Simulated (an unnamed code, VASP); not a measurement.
# AlN: VASP beside the unnamed code

Wanted: the spread between two codes on one cell, functional and k mesh. The cell is taken from a series of runs on this material, whose earlier steps may have relaxed, scaled, displaced or heated it; both programs get it as it stands.

Method: plane waves, with VASP 6.6.1 beside it; PBEsol, in the unnamed code.

## (1) Set-up

It takes space group F-43m (No. 216, cubic). The conventional cell has a = 4.368 Å, b = 4.368 Å, c = 4.368 Å, α = 90.00°, β = 90.00°, γ = 90.00°. Nearest to Al lie 4 N at 1.89 Å. Nearest to N lie 4 Al at 1.89 Å. Farther neighbours and most contacts between anions are not listed.

As a file:

```cif
data_structure
_symmetry_space_group_name_H-M 'P 1'
_symmetry_Int_Tables_number 1
_cell_length_a 3.0886
_cell_length_b 3.0886
_cell_length_c 3.0886
_cell_angle_alpha 60.000
_cell_angle_beta 60.000
_cell_angle_gamma 60.000
_cell_volume 20.83
loop_
_atom_site_label
_atom_site_type_symbol
_atom_site_fract_x
_atom_site_fract_y
_atom_site_fract_z
_atom_site_occupancy
Al1 Al 0.00000 0.00000 0.00000 1
N2 N 0.25000 0.25000 0.25000 1
```

## (2) VASP: zone-centre phonons, PBEsol

Second derivatives magnify differences that forces hide, and they need a tight electronic threshold.

Lines of VASP's logs that name or quote its potential files are left out.

Input file INCAR:

```
SYSTEM = AlN
PREC = Accurate
ENCUT = 600
EDIFF = 1E-08
NELM = 120
ISMEAR = 0
SIGMA = 0.01
LREAL = .FALSE.
ALGO = Normal
GGA = PS
NBANDS = 10
LORBIT = 11
LWAVE = .FALSE.
LCHARG = .FALSE.
ISIF = 2
IBRION = 8
LEPSILON = .TRUE.
LASPH = .TRUE.
GGA_COMPAT = .FALSE.
EFERMI = MIDGAP
```

Input file POSCAR:

```
AlN
1.0
    0.0000000000      2.1839940000      2.1839940000
    2.1839940000      0.0000000000      2.1839940000
    2.1839940000      2.1839940000      0.0000000000
Al N
1 1
Direct
    0.0000000000      0.0000000000      0.0000000000
    0.2500000000      0.2500000000      0.2500000000
```

Input file KPOINTS:

```
Automatic mesh
0
Gamma
10 10 10
0 0 0
```

PAW data sets: Al and N (PBE family, release 64).

Started as:

```sh
> mpirun -np 1 vasp_std
```

Numbers of over 12 decimals in the logs are rounded to 6 here.

The log of the run:

```text
[banner, memory and clock lines left out]
running    1 mpi-ranks, on    1 nodes
 distrk:  each k-point on    1 cores,    1 groups
 distr:  one band on    1 cores,    1 groups

 POSCAR found type information on POSCAR AlN
 POSCAR found :  2 types and       2 ions
|                                                                             |
|               ----> ADVICE to this user running VASP <----                  |
|                                                                             |
|     You enforced a specific xc type in the INCAR file but a different       |
|     [... a line on the potential file left out ...]
|     I HOPE YOU KNOW WHAT YOU ARE DOING!                                     |
|                                                                             |

 LDA part: xc-table for (Slater+PW92), standard interpolation
 POSCAR, INCAR and KPOINTS ok, starting setup
 FFT: planning ... GRIDC
 FFT: planning ... GRID_SOFT
 FFT: planning ... GRID
 WAVECAR not read
 entering main loop
       N       E                     dE             d eps       ncg     rms          rms(c)
DAV:   1     0.145954205664E+02    0.14595E+02   -0.42515E+03   948   0.759E+02
DAV:   2    -0.166973013764E+02   -0.31293E+02   -0.30140E+02  1140   0.159E+02
DAV:   3    -0.178392803132E+02   -0.11420E+01   -0.11406E+01  1146   0.312E+01
DAV:   4    -0.178449764694E+02   -0.56962E-02   -0.56957E-02  1084   0.224E+00
DAV:   5    -0.178450441994E+02   -0.67730E-04   -0.67729E-04  1070   0.239E-01    0.828E+00
DAV:   6    -0.156556675776E+02    0.21894E+01   -0.11273E+01  1120   0.188E+01    0.287E+00
DAV:   7    -0.156304927022E+02    0.25175E-01   -0.12922E-01  1030   0.303E+00    0.198E+00
DAV:   8    -0.156131211380E+02    0.17372E-01   -0.24022E-02   996   0.171E+00    0.494E-01
DAV:   9    -0.156123457033E+02    0.77543E-03   -0.20237E-03  1086   0.319E-01    0.220E-01
DAV:  10    -0.156123671928E+02   -0.21489E-04   -0.22164E-04  1042   0.107E-01    0.267E-02
DAV:  11    -0.156123663334E+02    0.85946E-06   -0.23449E-06  1084   0.135E-02    0.115E-02
DAV:  12    -0.156123663849E+02   -0.51580E-07   -0.30364E-07  1042   0.532E-03    0.683E-04
DAV:  13    -0.156123663848E+02    0.86231E-10   -0.30512E-08   884   0.101E-03
   1 F= -.15612366E+02 E0= -.15612366E+02  d E =0.000000E+00
 Linear response reoptimize wavefunctions to high precision
DAV:   1    -0.156123663842E+02    0.61971E-09   -0.10214E-09   830   0.385E-04
DAV:   2    -0.156123663842E+02   -0.11596E-10   -0.19653E-11   550   0.421E-05
 Linear response G [H, r] |phi>, progress :
  Direction:   1
       N       E                     dE             d eps       ncg     rms
RMM:   1    -0.350314086291E+02   -0.35031E+02    0.10526E+00  2287   0.523E+01
RMM:   2    -0.312753285869E+02    0.37561E+01   -0.12596E+00  1533   0.107E+01
RMM:   3    -0.312861504504E+02   -0.10822E-01   -0.12444E-02  1555   0.104E+00
RMM:   4    -0.312866465783E+02   -0.49613E-03   -0.66813E-05  1621   0.130E-01
RMM:   5    -0.312866633042E+02   -0.16726E-04    0.64257E-06  1651   0.191E-02
RMM:   6    -0.312866641485E+02   -0.84435E-06    0.39727E-06  1719   0.281E-03
RMM:   7    -0.312866645231E+02   -0.37462E-06    0.38190E-07  1705   0.480E-04
RMM:   8    -0.312866645596E+02   -0.36512E-07    0.10960E-06  1508   0.840E-05
RMM:   9    -0.312866645718E+02   -0.12176E-07    0.17723E-08  1262   0.379E-05
RMM:  10    -0.312866645716E+02    0.22238E-09   -0.13912E-07  1126   0.377E-05
RMM:  11    -0.312866645717E+02   -0.10116E-09   -0.25206E-07  1046   0.377E-05
RMM:  12    -0.312866645718E+02   -0.10993E-09   -0.18754E-07   832   0.378E-05
 Linear response G [H, r] |phi>, progress :
  Direction:   2
       N       E                     dE             d eps       ncg     rms
RMM:   1    -0.328498516449E+02   -0.32850E+02    0.31969E+00  2279   0.508E+01
RMM:   2    -0.311013223686E+02    0.17485E+01   -0.10505E+00  1520   0.998E+00
RMM:   3    -0.311167258665E+02   -0.15403E-01   -0.10751E-02  1540   0.987E-01
RMM:   4    -0.311172415709E+02   -0.51570E-03   -0.62951E-05  1620   0.124E-01
RMM:   5    -0.311172568283E+02   -0.15257E-04    0.45551E-06  1638   0.183E-02
RMM:   6    -0.311172574704E+02   -0.64211E-06    0.37105E-06  1707   0.270E-03
RMM:   7    -0.311172578183E+02   -0.34798E-06    0.47082E-07  1694   0.460E-04
RMM:   8    -0.311172578455E+02   -0.27140E-07    0.10244E-06  1486   0.807E-05
RMM:   9    -0.311172578493E+02   -0.37897E-08    0.17873E-07  1242   0.381E-05
RMM:  10    -0.311172578493E+02   -0.91056E-11    0.37622E-07  1129   0.380E-05
RMM:  11    -0.311172578494E+02   -0.12439E-09    0.30886E-07   987   0.380E-05
RMM:  12    -0.311172578492E+02    0.18628E-09    0.27221E-07   834   0.380E-05
 Linear response G [H, r] |phi>, progress :
  Direction:   3
       N       E                     dE             d eps       ncg     rms
RMM:   1    -0.267743409436E+02   -0.26774E+02    0.83639E+01  2151   0.517E+01
RMM:   2    -0.250540884314E+02    0.17203E+01   -0.11155E+00  1512   0.975E+00
RMM:   3    -0.250647925674E+02   -0.10704E-01   -0.15136E-02  1542   0.963E-01
RMM:   4    -0.250650219362E+02   -0.22937E-03   -0.19909E-04  1597   0.119E-01
RMM:   5    -0.250650249238E+02   -0.29876E-05   -0.49697E-06  1625   0.176E-02
RMM:   6    -0.250650250014E+02   -0.77665E-07   -0.12434E-07  1672   0.270E-03
[...]
RMM:   3    -0.147061184875E+00   -0.12431E-04   -0.14540E-05  1525   0.253E-02
RMM:   4    -0.147061409967E+00   -0.22509E-06   -0.27873E-07  1573   0.344E-03
RMM:   5    -0.147061412683E+00   -0.27156E-08   -0.91348E-09  1555   0.535E-04
 change of polarisation eV/A/(eV/A) component  3 :     0.039    -0.038     0.294
 dielectric tensor                  component  3 :     0.339    -0.326     3.555
 Linear response to external field, progress :
  Direction:   1
       N       E                     dE             d eps       ncg     rms          rms(c)
RMM:   1    -0.214595178000E+00   -0.21460E+00   -0.77324E-01  7611   0.227E+00
RMM:   2    -0.219879802397E+00   -0.52846E-02   -0.18960E-03  5509   0.313E-01    0.690E-01
RMM:   3    -0.214880155156E+00    0.49996E-02   -0.31599E-03  5359   0.372E-01    0.413E-01
RMM:   4    -0.224815274906E+00   -0.99351E-02   -0.48336E-03  5591   0.462E-01    0.577E-02
RMM:   5    -0.226489316367E+00   -0.16740E-02   -0.71420E-05  5631   0.689E-02    0.932E-03
RMM:   6    -0.226559853705E+00   -0.70537E-04   -0.55549E-07  5820   0.675E-03    0.411E-03
RMM:   7    -0.226640792005E+00   -0.80938E-04   -0.17168E-07  5679   0.380E-03    0.267E-04
RMM:   8    -0.226640543383E+00    0.24862E-06   -0.20769E-09  5950   0.292E-04    0.974E-05
RMM:   9    -0.226640735916E+00   -0.19253E-06   -0.34488E-10  5125   0.140E-04    0.104E-05
RMM:  10    -0.226640835855E+00   -0.99939E-07    0.00000E+00  3232   0.225E-05    0.245E-06
 change of polarisation eV/A/(eV/A) component  1 :     0.418     0.081     0.045
 dielectric tensor                  component  1 :     4.629     0.702     0.392
 Linear response to external field, progress :
  Direction:   2
       N       E                     dE             d eps       ncg     rms          rms(c)
RMM:   1    -0.214609831939E+00   -0.21461E+00   -0.77338E-01  7608   0.227E+00
RMM:   2    -0.219879771810E+00   -0.52699E-02   -0.18929E-03  5508   0.313E-01    0.690E-01
RMM:   3    -0.214880055596E+00    0.49997E-02   -0.31600E-03  5358   0.372E-01    0.413E-01
RMM:   4    -0.224815193819E+00   -0.99351E-02   -0.48335E-03  5588   0.462E-01    0.577E-02
RMM:   5    -0.226489181509E+00   -0.16740E-02   -0.71430E-05  5631   0.689E-02    0.932E-03
RMM:   6    -0.226559825424E+00   -0.70644E-04   -0.55902E-07  5821   0.674E-03    0.411E-03
RMM:   7    -0.226640819468E+00   -0.80994E-04   -0.17293E-07  5674   0.380E-03    0.267E-04
RMM:   8    -0.226640553090E+00    0.26638E-06   -0.23601E-09  5946   0.289E-04    0.101E-04
RMM:   9    -0.226640744129E+00   -0.19104E-06   -0.95460E-10  5120   0.140E-04    0.758E-06
 change of polarisation eV/A/(eV/A) component  2 :     0.064     0.418     0.052
 dielectric tensor                  component  2 :     0.552     4.629     0.456
 Linear response to external field, progress :
  Direction:   3
       N       E                     dE             d eps       ncg     rms          rms(c)
RMM:   1    -0.214604418186E+00   -0.21460E+00   -0.77333E-01  7611   0.227E+00
RMM:   2    -0.219879774721E+00   -0.52754E-02   -0.18952E-03  5509   0.313E-01    0.690E-01
RMM:   3    -0.214880129033E+00    0.49996E-02   -0.31599E-03  5359   0.372E-01    0.413E-01
RMM:   4    -0.224815241086E+00   -0.99351E-02   -0.48337E-03  5591   0.462E-01    0.577E-02
RMM:   5    -0.226489208505E+00   -0.16740E-02   -0.71414E-05  5631   0.689E-02    0.932E-03
RMM:   6    -0.226559815138E+00   -0.70607E-04   -0.55410E-07  5820   0.674E-03    0.411E-03
RMM:   7    -0.226640817823E+00   -0.81003E-04   -0.17210E-07  5676   0.380E-03    0.267E-04
RMM:   8    -0.226640553517E+00    0.26431E-06   -0.22112E-09  5936   0.289E-04    0.101E-04
RMM:   9    -0.226640744771E+00   -0.19125E-06   -0.80077E-10  5121   0.140E-04    0.757E-06
 change of polarisation eV/A/(eV/A) component  3 :     0.051     0.075     0.418
 dielectric tensor                  component  3 :     0.443     0.651     4.629
 Linear response DOF=           2
 Linear response progress:
  Degree of freedom:   1/  2
       N       E                     dE             d eps       ncg     rms          rms(c)
RMM:   1    -0.599396830528E-02   -0.59940E-02   -0.41614E-03  8080   0.707E-01
RMM:   2    -0.542364657206E-02    0.57032E-03   -0.27043E-04  5302   0.153E-01    0.870E-02
RMM:   3    -0.532973525078E-02    0.93911E-04   -0.39455E-05  5469   0.530E-02    0.476E-02
RMM:   4    -0.534343654681E-02   -0.13701E-04   -0.28213E-05  5456   0.499E-02    0.786E-03
RMM:   5    -0.534500937679E-02   -0.15728E-05   -0.41326E-07  5566   0.943E-03    0.860E-04
RMM:   6    -0.534410161891E-02    0.90776E-06    0.28229E-07  5710   0.100E-03    0.402E-04
RMM:   7    -0.534300355213E-02    0.10981E-05    0.26769E-07  5613   0.560E-04    0.355E-05
RMM:   8    -0.534304896301E-02   -0.45411E-07    0.40139E-09  5761   0.562E-05    0.155E-05
RMM:   9    -0.534304785239E-02    0.11106E-08    0.30340E-09  5847   0.147E-05    0.190E-06
 first order change of Fermi-energy  -0.64599E+00
 force on displaced ion       1 direction 1 : -14.681  -0.000  -0.000
 Born effective charge ion    1 direction 1 :   2.533   0.000   0.000
 Linear response progress:
  Degree of freedom:   2/  2
       N       E                     dE             d eps       ncg     rms          rms(c)
RMM:   1    -0.232656819652E+00   -0.23266E+00    0.21957E-01  6767   0.327E+00
RMM:   2    -0.234348770205E+00   -0.16920E-02   -0.21462E-03  5240   0.448E-01    0.171E-01
RMM:   3    -0.235238335609E+00   -0.88957E-03   -0.63184E-04  5012   0.180E-01    0.853E-02
RMM:   4    -0.237015499051E+00   -0.17772E-02   -0.54741E-04  5004   0.163E-01    0.218E-02
RMM:   5    -0.237022899970E+00   -0.74009E-05   -0.17174E-05  5680   0.376E-02    0.247E-03
RMM:   6    -0.237038949772E+00   -0.16050E-04   -0.13132E-07  5798   0.347E-03    0.111E-03
RMM:   7    -0.237035187402E+00    0.37624E-05    0.33614E-08  5763   0.107E-03    0.748E-05
RMM:   8    -0.237034196705E+00    0.99070E-06    0.17825E-09  5905   0.140E-04    0.430E-05
RMM:   9    -0.237034159844E+00    0.36861E-07   -0.21073E-11  5966   0.449E-05    0.290E-06
RMM:  10    -0.237034189263E+00   -0.29419E-07    0.12158E-09  6276   0.567E-06    0.155E-06
RMM:  11    -0.237034192330E+00   -0.30666E-08   -0.58015E-10  5273   0.320E-06    0.140E-07
 first order change of Fermi-energy   0.64627E+00
 force on displaced ion       2 direction 1 : -14.677   0.000   0.000
 Born effective charge ion    2 direction 1 :  -2.533   0.000   0.000
 Born effective charges drift removed
 Linear response finished
```

Hardware: 1 MPI rank of Intel Xeon Platinum 8259CL at 2.50GHz (Skylake/Cascade Lake), shared host.

From OUTCAR (step 2):

```text
ion  position               nearest neighbor table
   1  0.000  0.000  0.000-   2 1.89   2 1.89   2 1.89   2 1.89
   2  0.250  0.250  0.250-   1 1.89   1 1.89   1 1.89   1 1.89

  LATTYP: Found a face centered cubic cell.
 ALAT       =     4.3679880000

 Subroutine GETGRP returns: Found 24 space group operations
 (whereof 24 operations were pure point group operations)

The static configuration has the point symmetry T_d .

 Found     47 irreducible k-points:

   k-points           NKPTS =     47   k-points in BZ     NKDIM =     47   number of bands    NBANDS=     10

   dimension x,y,z NGX =    28 NGY =   28 NGZ =   28
   dimension x,y,z NGXF=    56 NGYF=   56 NGZF=   56

   ENCUT  =  600.0 eV  44.10 Ry    6.64 a.u.   6.17  6.17  6.17*2*pi/ulx,y,z

   NELECT =       8.0000    total number of electrons

 k-points in reciprocal lattice and weights: Automatic mesh
   0.00000000  0.00000000  0.00000000       0.001
   0.10000000  0.00000000  0.00000000       0.008
   0.20000000  0.00000000  0.00000000       0.008
   0.30000000  0.00000000  0.00000000       0.008
   0.40000000  0.00000000  0.00000000       0.008
   0.50000000  0.00000000  0.00000000       0.004
   0.10000000  0.10000000  0.00000000       0.006
   0.20000000  0.10000000  0.00000000       0.024
   0.30000000  0.10000000  0.00000000       0.024
[...]
-0.30000000  0.40000000  0.20000000       0.024
  -0.30000000  0.50000000  0.20000000       0.012

 average (electrostatic) potential at core
       1 -71.3216       2 -59.9950

  Total        0.1571537      0.1571537      0.1571537      0.0000000      0.0000000      0.0000000
  in kB       12.0851146     12.0851146     12.0851146      0.0000000      0.0000000      0.0000000
  external PRESSURE =      12.0851146 kB  Pullay stress =       0.0000000 kB

  energy-cutoff  :      600.00
  volume of cell :       20.83
      direct lattice vectors                 reciprocal lattice vectors
     0.000000000  2.183994000  2.183994000    -0.228938358  0.228938358  0.228938358
     2.183994000  0.000000000  2.183994000     0.228938358 -0.228938358  0.228938358
     2.183994000  2.183994000  0.000000000     0.228938358  0.228938358 -0.228938358

 POSITION                                       TOTAL-FORCE (eV/Angst)
 -----------------------------------------------------------------------------------
      0.00000      0.00000      0.00000        -0.000000     -0.000000     -0.000000
      1.09200      1.09200      1.09200         0.000000      0.000000      0.000000
 -----------------------------------------------------------------------------------
    total drift:                                0.000000      0.000000      0.000000

 MACROSCOPIC STATIC DIELECTRIC TENSOR (including local field effects in DFT)
 ------------------------------------------------------
           4.628767    -0.000000    -0.000000
           0.000000     4.628767     0.000000
          -0.000000    -0.000000     4.628767
 ------------------------------------------------------

 PIEZOELECTRIC TENSOR (including local field effects)  for field in x, y, z        (C/m^2)
          XX          YY          ZZ          XY          YZ          ZX
  --------------------------------------------------------------------------------
  x     0.00000     0.00000     0.00000     0.00000    -0.61228     0.00000
  y    -0.00000     0.00000    -0.00000     0.00000     0.00000    -0.61228
  z     0.00000    -0.00000     0.00000    -0.61228     0.00000     0.00000

 BORN EFFECTIVE CHARGES (including local field effects) (in |e|, cummulative output)
 ---------------------------------------------------------------------------------
 ion    1
    1     2.53261     0.00000     0.00000
    2    -0.00000     2.53261    -0.00000
    3     0.00000    -0.00000     2.53261
 ion    2
    1    -2.53261     0.00000     0.00000
    2     0.00000    -2.53261     0.00000
    3    -0.00000     0.00000    -2.53261

 Eigenvectors and eigenvalues of the dynamical matrix
 ----------------------------------------------------

   1 f  =   19.727551 THz   123.951858 2PiTHz  658.040267 cm-1    81.586558 meV
             X         Y         Z           dx          dy          dz
      0.000000  0.000000  0.000000     0.537120    0.230666    0.000000
      1.091997  1.091997  1.091997    -0.745514   -0.320162    0.000000

   2 f  =   19.727551 THz   123.951858 2PiTHz  658.040267 cm-1    81.586558 meV
             X         Y         Z           dx          dy          dz
      0.000000  0.000000  0.000000     0.230666   -0.537120   -0.000000
      1.091997  1.091997  1.091997    -0.320162    0.745514   -0.000000

   3 f  =   19.727551 THz   123.951858 2PiTHz  658.040267 cm-1    81.586558 meV
             X         Y         Z           dx          dy          dz
      0.000000  0.000000  0.000000     0.000000    0.000000   -0.584555
      1.091997  1.091997  1.091997     0.000000    0.000000    0.811354

   4 f/i=    0.001393 THz     0.008750 2PiTHz    0.046451 cm-1     0.005759 meV
             X         Y         Z           dx          dy          dz
      0.000000  0.000000  0.000000     0.084232   -0.704973    0.392699
      1.091997  1.091997  1.091997     0.060687   -0.507911    0.282927

   5 f/i=    0.001393 THz     0.008750 2PiTHz    0.046451 cm-1     0.005759 meV
             X         Y         Z           dx          dy          dz
      0.000000  0.000000  0.000000     0.806954    0.071154   -0.045352
      1.091997  1.091997  1.091997     0.581385    0.051264   -0.032675

   6 f/i=    0.001393 THz     0.008750 2PiTHz    0.046451 cm-1     0.005759 meV
             X         Y         Z           dx          dy          dz
      0.000000  0.000000  0.000000    -0.004967   -0.395278   -0.708538
      1.091997  1.091997  1.091997    -0.003578   -0.284786   -0.510479

 MACROSCOPIC STATIC DIELECTRIC TENSOR IONIC CONTRIBUTION
 ------------------------------------------------------
           3.795150    -0.000000     0.000000
          -0.000000     3.795150    -0.000000
           0.000000    -0.000000     3.795150
 ------------------------------------------------------

 ELASTIC MODULI CONTR FROM IONIC RELAXATION (kBar)
 Direction    XX          YY          ZZ          XY          YZ          ZX
 --------------------------------------------------------------------------------
 XX           0.0000      0.0000      0.0000      0.0000      0.0000      0.0000
 YY           0.0000      0.0000      0.0000      0.0000      0.0000      0.0000
 ZZ           0.0000      0.0000      0.0000      0.0000      0.0000      0.0000
 XY           0.0000      0.0000      0.0000   -433.0008      0.0000      0.0000
 YZ           0.0000      0.0000      0.0000      0.0000   -433.0008      0.0000
 ZX           0.0000      0.0000      0.0000      0.0000      0.0000   -433.0008
 --------------------------------------------------------------------------------

 PIEZOELECTRIC TENSOR IONIC CONTR  for field in x, y, z        (C/m^2)
          XX          YY          ZZ          XY          YZ          ZX
  --------------------------------------------------------------------------------
  x     0.00000     0.00000     0.00000     0.00000     1.20623     0.00000
  y     0.00000     0.00000     0.00000    -0.00000    -0.00000     1.20623
  z     0.00000     0.00000     0.00000     1.20623     0.00000    -0.00000
```

(Continued in part 2 of 2.)

[Lines on the potential files, build, host, timing and source positions are cut from VASP's logs without a mark.]

[Logs are printed without paths, hosts, clocks, repeated set-up lines and the standing remarks that a program may print on its own settings, such as how far it seeks lower states.]

[Hosts, paths, dates, database ids (printed as entryN), source tags and the programs' standing remarks are cut or masked in the printed files.]

[VASP runs that did not converge can be left out without a line of their own.]
